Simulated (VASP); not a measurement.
# NaWO3 (Pm-3m) in VASP: single point with PBEsol

Aim: the single point of NaWO3 with PBEsol.

All numbers are computed with VASP 6.6.1; they aren't measurements. Logs are shortened: lines on timing, memory, paths and dates and some standing lists are left out, and cuts for length are marked.

### 1 The cell of the first run

Symmetry: Pm-3m, No. 221, cubic system. The conventional cell has a = 3.860 Å, b = 3.860 Å, c = 3.860 Å, α = 90.00°, β = 90.00°, γ = 90.00°. Na (site symmetry m-3m) has 12 O at 2.73 Å and 8 W at 3.34 Å within 3.6 Å. W (site symmetry m-3m) has 6 O at 1.93 Å within 2.6 Å. Within 2.6 Å of O (site symmetry 4/mmm) lie 2 W at 1.93 Å.

### 2 Single point, PBEsol

Contents of INCAR:

```
SYSTEM = NaWO3
PREC = Accurate ; ENCUT = 1130
EDIFF = 1E-6 ; ISMEAR = -1
SIGMA = 0.05 ; LREAL = .FALSE.
LASPH = .TRUE. ; NELM = 120
ALGO = Normal ; ISIF = 2
LWAVE = .FALSE. ; LCHARG = .FALSE.
GGA = PS ; NBANDS = 28
GGA_COMPAT = .FALSE.
```

Contents of KPOINTS:

```
regular mesh
0
G
  7 7 7
  0 0 0
```

Contents of POSCAR:

```
NaWO3
1.0
    3.8600000000      0.0000000000      0.0000000000
    0.0000000000      3.8600000000      0.0000000000
    0.0000000000      0.0000000000      3.8600000000
Na W O
1 1 3
Direct
    0.0000000000      0.0000000000      0.0000000000
    0.5000000000      0.5000000000      0.5000000000
    0.5000000000      0.5000000000      0.0000000000
    0.0000000000      0.5000000000      0.5000000000
    0.5000000000      0.0000000000      0.5000000000
```

Potentials or basis: VASP PAW PBE potentials, release 64 (Na_sv, W_sv, O).

Command:

```console
cat potpaw_PBE.64/Na_sv/POTCAR potpaw_PBE.64/W_sv/POTCAR potpaw_PBE.64/O/POTCAR > POTCAR
mpirun -np 1 vasp_std > vasp.out
```

OUTCAR:

```text
SYSTEM = NaWO3
   PREC = Accurate
   ENCUT = 1130
   EDIFF = 1E-6
   ISMEAR = -1
   LREAL = .FALSE.
   LASPH = .TRUE.
   NELM = 120
   ISIF = 2
   GGA = PS

 ion  position               nearest neighbor table
   1  0.000  0.000  0.000-
   2  0.500  0.500  0.500-   3 1.93   4 1.93   5 1.93   3 1.93   5 1.93   4 1.93
   3  0.500  0.500  0.000-   2 1.93   2 1.93
   4  0.000  0.500  0.500-   2 1.93   2 1.93
   5  0.500  0.000  0.500-   2 1.93   2 1.93

  LATTYP: Found a simple cubic cell.
 ALAT       =     3.8600000000

  Lattice vectors:

 A1 = (   3.8600000000,   0.0000000000,   0.0000000000)
 A2 = (   0.0000000000,   3.8600000000,   0.0000000000)
 A3 = (   0.0000000000,   0.0000000000,   3.8600000000)

Analysis of symmetry for initial positions (statically):
=====================================================================
 Subroutine PRICEL returns:
 Original cell was already a primitive cell.

 Routine SETGRP: Setting up the symmetry group for a
 simple cubic supercell.

 Subroutine GETGRP returns: Found 48 space group operations
 (whereof 48 operations were pure point group operations)
 out of a pool of 48 trial point group operations.

The static configuration has the point symmetry O_h .

Analysis of symmetry for dynamics (positions and initial velocities):
=====================================================================
 Subroutine PRICEL returns:
 Original cell was already a primitive cell.

 Routine SETGRP: Setting up the symmetry group for a
 simple cubic supercell.

 Subroutine GETGRP returns: Found 48 space group operations
 (whereof 48 operations were pure point group operations)
 out of a pool of 48 trial point group operations.

The dynamic configuration has the point symmetry O_h .

 Subroutine INISYM returns: Found 48 space group operations
 (whereof 48 operations are pure point group operations),
 and found     1 'primitive' translations

----------------------------------------------------------------------------------------

                                     Primitive cell

[... 83 lines left out ...]
   ISTART =      0    job   : 0-new  1-cont  2-samecut
   ICHARG =      2    charge: 1-file 2-atom 10-const
   ISPIN  =      1    spin polarized calculation?
   LNONCOLLINEAR =      F non collinear calculations
   LSORBIT =      F    spin-orbit coupling
   LASPH  =      T    aspherical Exc in radial PAW
   ENCUT  = 1130.0 eV  83.05 Ry    9.11 a.u.  10.58 10.58 10.58*2*pi/ulx,y,z
   NELM   =    120;   NELMIN=  2; NELMDL= -5     # of ELM steps
   EDIFF  = 0.1E-05   stopping-criterion for ELM
   LREAL  =      F    real-space projection
   EDIFFG = 0.1E-04   stopping-criterion for IOM
   NSW    =      0    number of steps for IOM
   IBRION =     -1    ionic relax: 0-MD 1-quasi-New 2-CG
   NFREE  =      0    steps in history (QN), initial steepest desc. (CG)
   ISIF   =      2    stress and relaxation
   ISYM   =      2    0-nonsym 1-usesym 2-fastsym
   POTIM  = 0.5000    time-step for ionic-motion
   TEBEG  =    0.0;   TEEND  =   0.0 temperature during run
   PSTRESS=    0.0 pullay stress
   NELECT =      41.0000    total number of electrons
   NUPDOWN=      -1.0000    fix difference up-down
   EMIN   =  10.00;   EMAX   =-10.00  energy-range for DOS
   EFERMI =   0.00;   METHOD = LEGACY
   ISMEAR =    -1;   SIGMA  =   0.05  broadening in eV -4-tet -1-fermi 0-gaus
   EFERMI_NEDOS =   21; number of points for ismear=-14 and -15
   IALGO  =     38    algorithm
   IMIX   =      4    mixing-type and parameters
     AMIX     =   0.40;   BMIX     =  1.00
     AMIX_MAG =   1.60;   BMIX_MAG =  1.00
  volume/ion in A,a.u.               =      11.50        77.62
  Fermi-wavevector in a.u.,A,eV,Ry     =   1.462454  2.763637 29.099746  2.138771
  Thomas-Fermi vector in A             =   2.578665
   LORBIT       =      0    0 simple, 1 ext, 2 COOP (PROOUT), +10 PAW based schemes
   GGA     = PS    functional components
   LHFCALC =     F    Hartree Fock is set to
   AEXX    =    0.0000 exact exchange contribution
   IVDW    =     0    specifies the selected vdW correction
   LEPSILON=     F    determine dielectric tensor
   LRPA    =     F    only Hartree local field effects (RPA)
 non-spin polarized calculation
  energy-cutoff  :     1130.00
  volume of cell :       57.51
 maximum number of plane-waves:      4982
   NGX = 21   NGY = 21   NGZ = 21

 number of electron      40.9999990 magnetization

 Free energy of the ion-electron system (eV)
  ---------------------------------------------------
  ext. energy  EPLUGINS =         0.00000000
  ---------------------------------------------------
  free energy    TOTEN  =       -41.67944228 eV

  energy without entropy =      -41.66802629  energy(sigma->0) =      -41.67373428

 E-fermi :   6.0812     XC(G=0): -11.0582

 val. band max:        6.0572885260   @ k =   0.1429   0.1429   0.1429
 cond. band min:       6.7964401153   @ k =   0.2857   0.2857   0.0000
 fundamental gap:      0.7391515892
 Fermi energy:         6.0811654121

 k-point     1 :       0.0000    0.0000    0.0000
  band No.  band energies     occupation
      1     -69.8331      2.00000
      2     -46.0977      2.00000
      3     -34.1283      2.00000
      4     -34.1283      2.00000
      5     -34.1283      2.00000
      6     -18.1828      2.00000
[... 609 lines left out ...]
     27      15.2239      0.00000
     28      15.9627      0.00000

------------------------ aborting loop because EDIFF is reached ----------------------------------------

  FORCE on cell =-STRESS in cart. coord.  units (eV):
  Direction    XX          YY          ZZ          XY          YZ          ZX
  --------------------------------------------------------------------------------------
  -------------------------------------------------------------------------------------
  Total        1.4347157      1.4347157      1.4347157     -0.0000000      0.0000000     -0.0000000
  in kB       39.9681932     39.9681932     39.9681932     -0.0000000      0.0000000     -0.0000000
  external PRESSURE =      39.9681932 kB  Pullay stress =       0.0000000 kB

 VOLUME and BASIS-vectors are now :
 -----------------------------------------------------------------------------
  energy-cutoff  :     1130.00
  volume of cell :       57.51
      direct lattice vectors                 reciprocal lattice vectors
     3.860000000  0.000000000  0.000000000     0.259067358  0.000000000  0.000000000
     0.000000000  3.860000000  0.000000000     0.000000000  0.259067358  0.000000000
     0.000000000  0.000000000  3.860000000     0.000000000  0.000000000  0.259067358

 POSITION                                       TOTAL-FORCE (eV/Angst)
 -----------------------------------------------------------------------------------
      0.00000      0.00000      0.00000         0.000000      0.000000      0.000000
      1.93000      1.93000      1.93000         0.000000      0.000000      0.000000
      1.93000      1.93000      0.00000         0.000000      0.000000      0.000000
      0.00000      1.93000      1.93000         0.000000      0.000000      0.000000
      1.93000      0.00000      1.93000         0.000000      0.000000      0.000000
 -----------------------------------------------------------------------------------
    total drift:                                0.000000     -0.000000      0.000000

  FREE ENERGIE OF THE ION-ELECTRON SYSTEM (eV)
  ---------------------------------------------------
  free  energy   TOTEN  =       -41.6794422768 eV

  energy  without entropy=      -41.6680262903  energy(sigma->0) =      -41.67373428
```

OSZICAR:

```text
N       E                     dE             d eps       ncg     rms          rms(c)
DAV:   1     0.638076249875E+03    0.63808E+03   -0.35672E+04  1120   0.273E+03
DAV:   2    -0.276547564869E+01   -0.64084E+03   -0.61893E+03  1208   0.652E+02
DAV:   3    -0.471574964564E+02   -0.44392E+02   -0.43838E+02  1392   0.164E+02
DAV:   4    -0.483425266520E+02   -0.11850E+01   -0.11825E+01  1684   0.261E+01
DAV:   5    -0.483613708655E+02   -0.18844E-01   -0.18842E-01  1392   0.289E+00    0.445E+01
DAV:   6    -0.419416862692E+02    0.64197E+01   -0.27354E+01  1192   0.390E+01    0.134E+01
DAV:   7    -0.417564187160E+02    0.18527E+00   -0.16555E+00  1288   0.923E+00    0.112E+01
DAV:   8    -0.416971693509E+02    0.59249E-01   -0.28828E-01  1212   0.482E+00    0.417E+00
DAV:   9    -0.416818432663E+02    0.15326E-01   -0.23957E-02  1260   0.136E+00    0.113E+00
DAV:  10    -0.416795047054E+02    0.23386E-02   -0.15055E-02  1312   0.942E-01    0.239E-01
DAV:  11    -0.416794261350E+02    0.78570E-04   -0.13158E-03  1448   0.253E-01    0.475E-02
DAV:  12    -0.416794458415E+02   -0.19706E-04   -0.48207E-05  1236   0.551E-02    0.658E-02
DAV:  13    -0.416794422730E+02    0.35685E-05   -0.64254E-06  1376   0.236E-02    0.118E-02
DAV:  14    -0.416794422768E+02   -0.37962E-08   -0.76571E-07   744   0.791E-03
   1 F= -.41679442E+02 E0= -.41673734E+02  d E =-.114160E-01
```

It took 57 s on 1 thread of AMD EPYC 7R13 (Zen 3), shared host; peak memory 0.29 GiB.

What came out:

* Free energy: -41.6794 eV
* Pressure: 4.0 GPa
* Band gap on the k mesh: zero (an odd number of electrons rules out a gap without spin polarisation)

Caveat: the cell stands under pressure; the PAW data sets were made with another functional, which shifts forces and pressure a little; spin-orbit coupling is left out, which moves the levels of the heavy elements; an odd number of electrons without spin polarisation forces a metal; a magnetic or distorted state may lie lower.

The gap in the log of VASP goes by the Fermi energy; the results here count the filled bands.